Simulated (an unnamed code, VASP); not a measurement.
# Cross-check of FeBiO3 between VASP and the unnamed code

Aim: how closely do two programs agree when they are given the same cell, functional and k mesh? The cell is taken from a series of VASP runs on this material, whose earlier steps may have relaxed, scaled or displaced it; both programs get it as it stands.

Program: the unnamed code. Level of theory: plane waves, with VASP 6.6.1 beside it; relaxation of cell and atoms at LDA, DFT+U, band structure at LDA, DFT+U and single point at LDA, DFT+U. Results are calculated unless marked as measured.

In doubt: warnings of the run leave room for a lower electronic state, so energies may not be the lowest and differences between runs may mislead.

## (1) Starting point

Symmetry: R3c, No. 161, trigonal system. Conventional cell: a = 5.501 Å, b = 5.501 Å, c = 13.543 Å, α = 90.00°, β = 90.00°, γ = 120.00°. Nearest to Fe lie 6 O at 1.94 to 2.06 Å. Nearest to Bi lie 6 O at 2.32 to 2.41 Å. Nearest to O lie 2 Fe at 1.94 to 2.06 Å and 2 Bi at 2.32 to 2.41 Å. Farther neighbours and most contacts between anions are not listed.

## (2) the unnamed code: relaxation of cell and atoms, LDA, DFT+U

The unnamed code runs on its default PAW (the set named soft_2) files.

The relaxed volume is the usual yardstick between codes: its relative difference is about their pressure difference at one cell divided by the bulk modulus.

File input.yaml:

```yaml
crystal:
  lattice:
    - [2.7504224787, 1.5879571585, 4.5143035215]
    - [-2.7504224787, 1.5879571585, 4.5143035215]
    - [0.0, -3.1759143169, 4.5143035215]
  atoms:
    - { symbol: Fe, position: [0.2217903325, 0.2217903325, 0.2217903325], spin: 3.0 }
    - { symbol: Fe, position: [0.7217903325, 0.7217903325, 0.7217903325], spin: 3.0 }
    - { symbol: Bi, position: [0.9953359367, 0.9953359367, 0.9953359367] }
    - { symbol: Bi, position: [0.4953359367, 0.4953359367, 0.4953359367] }
    - { symbol: O, position: [0.3919363528, 0.5364934823, 0.9385438958] }
    - { symbol: O, position: [0.9385438958, 0.3919363528, 0.5364934823] }
    - { symbol: O, position: [0.5364934823, 0.9385438958, 0.3919363528] }
    - { symbol: O, position: [0.4385438958, 0.0364934823, 0.8919363528] }
    - { symbol: O, position: [0.0364934823, 0.8919363528, 0.4385438958] }
    - { symbol: O, position: [0.8919363528, 0.4385438958, 0.0364934823] }
hamiltonian:
  xc: lda
  pseudopotentials: { kind: paw }
  hubbard: { sites: [{ species: Fe, l: d, u_eff: 5.0 }] }
magnetization:
  spin_polarized: true
kpoints:
  mp_grid: { grid: [6, 6, 6] }
scf:
  occupations: { method: gaussian, width: 0.05 }
relax:
  f_tol: 0.01
  max_steps: 60
  cell: { stress_tol: 0.05 }
output:
  forces: true
  stress: true
```

Started as:

```console
$ dft run input.yaml --threads 4 --pin off --max-ram 9216MiB --backend cpu --events-out ev --progress --plain --runs-dir out
```

Numbers of over 12 decimals in the logs are rounded to 6 here.

Log:

```text
Fe: projections on atomic orbitals take those of the free atom [Ne] 3s2 3p6 3d6 4s2, of charge +0.00 (hamiltonian.pseudopotentials.projection_atoms); the dataset's partial waves leave at most 1.1e-6 of an orbital's norm unspanned inside its sphere
Bi: projections on atomic orbitals take those of the free atom [Xe 4f14] 5d10 6s2 6p3, of charge +0.00 (hamiltonian.pseudopotentials.projection_atoms); the dataset's partial waves leave at most 4.7e-5 of an orbital's norm unspanned inside its sphere
O: projections on atomic orbitals take those of the free atom [He] 2s2 2p4, of charge +0.00 (hamiltonian.pseudopotentials.projection_atoms); the dataset's partial waves leave at most 1.9e-8 of an orbital's norm unspanned inside its sphere
Engine: dft, x86_64-unknown-linux-gnu
Pseudopotentials: kind: paw
Pseudopotential: Fe, paw, valence charge 16, recommended cutoff 420 eV (normal), Fe.paw
Pseudopotential: Bi, paw, valence charge 15, recommended cutoff 420 eV (normal), Bi.paw
Pseudopotential: O, paw, valence charge 6, recommended cutoff 420 eV (normal), O.paw
Functional definition: SPW92
  exchange = slater_x
  correlation = pw_c
Crystal: 10 atoms, lattice volume = 118.299 Å³
Basis set: ecut = 420 eV, 2277 PW (Γ)
Bands: 63, of which v1, the nominal top of the filled ones, is band 49 counted from 1 (48 counted from 0)
Symmetry: 6 space group operations
Space group: R3c (ITA 161), of the structure as read, at distance tolerance 4.9e-5 Å
Magnetic group: BNS 161.69 (UNI 1299), of the structure as read, at distance tolerance 4.9e-5 Å
k-points: 32 of 216 (time reversal used)
Non-local potential: Fe, projectors of the file, l = 0: 3, l = 1: 2, l = 2: 3, l = 3: 1
Non-local potential: Bi, projectors of the file, l = 0: 2, l = 1: 2, l = 2: 2, l = 3: 2
Non-local potential: O, projectors of the file, l = 0: 2, l = 1: 2, l = 2: 1
PAW form: soft (Blöchl's): semilocal exchange-correlation on the pseudo side does not see the compensation charge
PAW frozen core: Fe, regenerated for the run's functional, and the local potential with it (the file was generated under x = pbe(κ = 0.804, μ = 0.219515), c = pbe(β = 0.066725))
PAW frozen core: Bi, regenerated for the run's functional, and the local potential with it (the file was generated under x = pbe(κ = 0.804, μ = 0.219515), c = pbe(β = 0.066725))
PAW frozen core: O, regenerated for the run's functional, and the local potential with it (the file was generated under x = pbe(κ = 0.804, μ = 0.219515), c = pbe(β = 0.066725))
PAW one-centre angular grid: Fe, 590 points (default); XC on 64 Gauss nodes
PAW one-centre angular grid: Bi, 590 points (default); XC on 64 Gauss nodes
PAW one-centre angular grid: O, 110 points (default); XC on 64 Gauss nodes
Initial density: superposition of atomic densities (chi_scale 0.1, normalization cell, long waves kept (reshape's long-wave potential 0.00 eV rms))
Starting moments: Σ|m| = 6 μB on 2 of 10 sites
Initial wavefunctions: pseudopotential atomic-orbital guess
Functional: x = slater, c = lda
SCF iter   1: F=—  HF=-36338.512161 eV  |F-HF|=—  |Δ(HF+E_count)|=         —  Δρ=1.72e-1 (↑9.02e-2 ↓1.72e-1)  dr2=8.61e1  dr2_m=2.12e0  M=3.810 μB ∫|m|=3.943 μB  β_m=0.30  ethr=3.10e-3  ⟨swp⟩=6.0  Hψ=14303  notcnv=0  defer=15
preconditioner: auto → Kerker (q_TF=auto, 2.644 Å⁻¹)  [metal: Δε(μ)=0.005 eV  Ē_g=15.299 eV  σ=0.050 eV  W_gap=0.06  n_scr=26 (ndim 8)  ℏωp=30.9 eV  f_vac=0.000  D(μ)=10.41/eV (n_scr^D=136)]
spin=Collinear: Kerker preconditioning applied to the charge; magnetization (m = ρ↑ − ρ↓) channel mixes plain (no charge-response kernel on spin).
SCF iter   2: F=—  HF=-36335.407251 eV  |F-HF|=—  |Δ(HF+E_count)|=    3.10e0  Δρ=1.50e-1 (↑6.79e-2 ↓1.50e-1)  dr2=1.55e1  dr2_m=9.86e0  M=9.668 μB ∫|m|=9.668 μB  β_m=1.00  ethr=3.10e-3  ⟨swp⟩=4.0  Hψ=9424  notcnv=0  defer=356
SCF iter   3: F=—  HF=-36333.471549 eV  |F-HF|=—  |Δ(HF+E_count)|=    1.94e0  Δρ=4.91e-2 (↑3.55e-2 ↓4.91e-2)  dr2=6.22e0  dr2_m=1.47e-1  M=10.000 μB ∫|m|=10.000 μB  β_m=1.00  ethr=3.10e-3  ⟨swp⟩=2.6  Hψ=8493  notcnv=0  defer=370
SCF iter   4: F=—  HF=-36334.160113 eV  |F-HF|=—  |Δ(HF+E_count)|=   6.89e-1  Δρ=4.67e-2 (↑1.53e-2 ↓4.67e-2)  dr2=2.73e0  dr2_m=5.41e-1  M=9.334 μB ∫|m|=9.335 μB  β_m=0.30  ethr=3.10e-3  ⟨swp⟩=2.5  Hψ=8194  notcnv=0  defer=373
SCF iter   5: F=—  HF=-36334.482660 eV  |F-HF|=—  |Δ(HF+E_count)|=   3.23e-1  Δρ=1.67e-2 (↑7.46e-3 ↓1.67e-2)  dr2=4.69e-1  dr2_m=6.46e-2  M=10.000 μB ∫|m|=10.001 μB  β_m=1.00  ethr=2.79e-3  ⟨swp⟩=2.5  Hψ=7421  notcnv=0  defer=369
SCF iter   6: F=—  HF=-36334.855370 eV  |F-HF|=—  |Δ(HF+E_count)|=   3.73e-1  Δρ=9.44e-3 (↑6.26e-3 ↓9.44e-3)  dr2=3.07e-1  dr2_m=4.19e-3  M=10.000 μB ∫|m|=10.002 μB  β_m=1.00  ethr=4.78e-4  ⟨swp⟩=1.9  Hψ=4673  notcnv=0  defer=367
SCF iter   7: F=—  HF=-36335.087410 eV  |F-HF|=—  |Δ(HF+E_count)|=   2.32e-1  Δρ=4.13e-3 (↑4.13e-3 ↓3.84e-3)  dr2=8.78e-2  dr2_m=8.04e-4  M=10.000 μB ∫|m|=10.002 μB  β_m=0.30  ethr=3.13e-4  ⟨swp⟩=2.2  Hψ=5188  notcnv=0  defer=367
Mixer restart at iter 7: flushing history
spin-set hold released at iteration 7 (site moments contracting): the magnetisation degrees of freedom join the quasi-Newton model from the next iteration; the mixer history was flushed
[...]
SCF iter  12: F=—  HF=-36335.434378 eV  |F-HF|=—  |Δ(HF+E_count)|=   1.17e-2  Δρ=1.17e-3 (↑6.89e-4 ↓1.17e-3)  dr2=5.37e-3  dr2_m=7.91e-5  M=10.000 μB ∫|m|=10.004 μB  β_m=0.30  ethr=1.99e-6  ⟨swp⟩=2.0  Hψ=4037  notcnv=0  defer=366
Mixer restart at iter 12: flushing history
spin-set hold released at iteration 12 (site moments contracting): the magnetisation degrees of freedom join the quasi-Newton model from the next iteration; the mixer history was flushed
SCF iter  13: F=—  HF=-36335.440277 eV  |F-HF|=—  |Δ(HF+E_count)|=   5.90e-3  Δρ=4.41e-4 (↑3.51e-4 ↓4.41e-4)  dr2=1.01e-3  dr2_m=3.86e-5  M=10.000 μB ∫|m|=10.004 μB  β_m=0.57  ethr=1.99e-6  ⟨swp⟩=2.1  Hψ=6660  notcnv=0  defer=366
SCF iter  14: F=—  HF=-36335.447146 eV  |F-HF|=—  |Δ(HF+E_count)|=   6.87e-3  Δρ=1.15e-3 (↑4.12e-4 ↓1.15e-3)  dr2=2.92e-3  dr2_m=1.80e-4  M=10.000 μB ∫|m|=10.005 μB  β_m=0.51  ethr=1.03e-6  ⟨swp⟩=2.0  Hψ=7158  notcnv=0  defer=366
SCF iter  15: F=—  HF=-36335.446881 eV  |F-HF|=—  |Δ(HF+E_count)|=   2.65e-4  Δρ=1.51e-4 (↑1.41e-4 ↓1.51e-4)  dr2=3.49e-5  dr2_m=1.03e-5  M=10.000 μB ∫|m|=10.004 μB  β_m=0.76  ethr=1.03e-6  ⟨swp⟩=2.1  Hψ=6907  notcnv=0  defer=366
SCF iter  16: F=—  HF=-36335.446911 eV  |F-HF|=—  |Δ(HF+E_count)|=   2.94e-5  Δρ=1.03e-4 (↑1.88e-5 ↓1.03e-4)  dr2=1.15e-5  dr2_m=2.46e-6  M=10.000 μB ∫|m|=10.004 μB  β_m=0.88  ethr=3.56e-8  ⟨swp⟩=2.0  Hψ=6687  notcnv=0  defer=366
SCF iter  17: F=—  HF=-36335.446911 eV  |F-HF|=—  |Δ(HF+E_count)|=   4.28e-7  Δρ=2.48e-5 (↑1.11e-5 ↓2.48e-5)  dr2=9.82e-7  dr2_m=1.16e-7  M=10.000 μB ∫|m|=10.004 μB  β_m=0.89  ethr=1.18e-8  ⟨swp⟩=1.9  Hψ=4809  notcnv=0  defer=366
SCF iter  18: F=—  HF=-36335.446911 eV  |F-HF|=—  |Δ(HF+E_count)|=   8.43e-8  Δρ=8.66e-6 (↑8.66e-6 ↓7.86e-6)  dr2=1.95e-7  dr2_m=1.73e-9  M=10.000 μB ∫|m|=10.004 μB  β_m=0.75  ethr=1.00e-9  ⟨swp⟩=2.0  Hψ=6800  notcnv=0  defer=366
SCF iter  19: F=-36335.446911 eV  HF=-36335.446911 eV  |F-HF|=9.50e-9  |Δ(HF+E_count)|=   5.20e-8  Δρ=3.01e-6 (↑1.72e-6 ↓3.01e-6)  dr2=1.75e-8  dr2_m=8.72e-10  M=10.000 μB ∫|m|=10.004 μB  ethr=1.02e-10  ⟨swp⟩=2.2  Hψ=7564  notcnv=0
SCF 1 converged in 19 iterations: F = -36335.446911 eV  dr2 = 1.75e-8
a single-point calculation of the run's input, under the relaxation's own `scf.mixing.negative_modes` where the relaxation goes by `scf.lower_state_search: light` itself or types `scf.max_iter`, was made at the relaxed geometry, from the atoms, in 19 SCF iterations in all. It converged +0.0 meV from the relaxation's final energy, with moments (3.88, 3.88, 0.01, 0.01, 0.21, 0.21, 0.21, 0.21, 0.21, 0.21 Bohr magnetons, atom by atom), which does not count as lower, and the relaxation's result stands. No further magnetic order was relaxed to its end, and one can end lower (see `relax.adjacent_minimum`). Of at least 1 other set(s) of starting moments it isn't known whether they lead lower.
SCF converged after 6 iterations
Magnetization: 10.0000 μB (54.0000 up, 44.0000 down)
Absolute magnetization: 10.0041 μB (∫|ρ↑−ρ↓|, with the PAW one-centre terms)
Spin contamination: 0.0093 ħ² per cell (⟨S²⟩ above its minimum at these occupations)
Per-site moments (μB) at R_I (Å): [(3.875936, 0.804675), (3.875936, 0.804675), (0.010328, 0.948199), (0.010328, 0.948199), (0.205019, 0.804675), (0.205019, 0.804675), (0.205019, 0.804675), (0.205019, 0.804675), (0.205019, 0.804675), (0.205019, 0.804675)]
Free energy (F): -36335.446911 eV
Harris-Foulkes:  -36335.446911 eV  (|F-HF|=0.00e0)
Internal energy: -36335.446911 eV  (E = F + TS)
E sigma→0 (E₀):  -36335.446911 eV
Fermi energy:    12.268852 eV
--- Per-component energies (eV) ---
  E_band       = -754.266339
  E_kinetic    = 2320.162495
  E_local      = -9773.516473  (includes V_loc(G=0)·N_el)
  E_nonlocal   = 1894.398975
  E_hartree    = 3681.363688
  E_xc         = -966.910045
  E_vxc        = -1147.133529  (∫ρ·V_xc dr)
  E_hubbard    = 3.425259  (on-site DFT+U / exact-exchange correction)
  E_vhub       = -22.214790  (the Hubbard potential's part of the band-sum identity)
  E_paw        = -24196.958296  (= ΣΔE_a)
  E_vpaw       = -1388.706276  (= ΣTr[D̂ρ^β])
  E_aug_tail   = 0.015608  (compensation charges beyond the density's cutoff)
  E_ewald      = -9298.802953
  E_core_change = 1.374831  (= ΣΔE_core)
  E_smearing   = -0.000000  (= −TS)
  E_closure    = 0.000000  (closes the sum)
  Σ components = -36335.446911   (vs F -36335.446911, Δ=0.00e0)
--- Forces (eV/Å), atoms counted from 1 ---
  atom   1  Fe    -0.00000000    -0.00000000    -0.00097427
  atom   2  Fe    -0.00000000    -0.00000000    -0.00097427
  atom   3  Bi    -0.00000000     0.00000000     0.00077227
  atom   4  Bi     0.00000000     0.00000000     0.00077227
  atom   5  O      0.00032612     0.00020960     0.00006742
  atom   6  O     -0.00034458     0.00017762     0.00006742
  atom   7  O      0.00001846    -0.00038723     0.00006742
  atom   8  O     -0.00001846    -0.00038723     0.00006742
  atom   9  O     -0.00032612     0.00020960     0.00006742
  atom  10  O      0.00034458     0.00017762     0.00006742
  max |Σ_I F_I| component: 5.02e-7 eV/Å
--- Stress (GPa, compression-positive) ---
       -0.008616       0.000000       0.000000
        0.000000      -0.008616       0.000000
        0.000000       0.000000       0.005834
  P = ⅓ Tr σ = -0.0038 GPa (-0.038 kbar)
--- Relaxed structure (8 steps of the walk, 8 accepted, 2 SCFs on fresh bases) ---
  F+E_penalty+E_count = -36335.44691112 eV   max|allowed force component| = 9.743e-4 eV/Å   (the final SCF, on the basis selected at the relaxed cell)
  cell:  # Å, volume = 121.1152 Å³
    - [2.768609, 1.598457, 4.561260]
    - [-2.768609, 1.598457, 4.561260]
    - [0, -3.196914, 4.561260]
  atoms:
    - { symbol: Fe, position: [0.223719, 0.223719, 0.223719] }
    - { symbol: Fe, position: [0.723719, 0.723719, 0.723719] }
    - { symbol: Bi, position: [0.997756, 0.997756, 0.997756] }
    - { symbol: Bi, position: [0.497756, 0.497756, 0.497756] }
    - { symbol: O, position: [0.387262, 0.540629, 0.934734] }
    - { symbol: O, position: [0.934734, 0.387262, 0.540629] }
    - { symbol: O, position: [0.540629, 0.934734, 0.387262] }
    - { symbol: O, position: [0.434734, 0.040629, 0.887262] }
    - { symbol: O, position: [0.040629, 0.887262, 0.434734] }
    - { symbol: O, position: [0.887262, 0.434734, 0.040629] }
```

Wall time 98 s (4 threads of Intel Xeon Platinum 8375C at 2.90GHz (Ice Lake), shared host); peak memory 1 GiB.

[end of part 1 of 3]

[Lines on the potential files, build, host, timing and source positions are cut from VASP's logs without a mark.]

[Logs are printed without paths, hosts, clocks, repeated set-up lines and the standing remarks that a program may print on its own settings, such as how far it seeks lower states.]

[Hosts, paths, dates, database ids (printed as entryN), source tags and the programs' standing remarks are cut or masked in the printed files.]
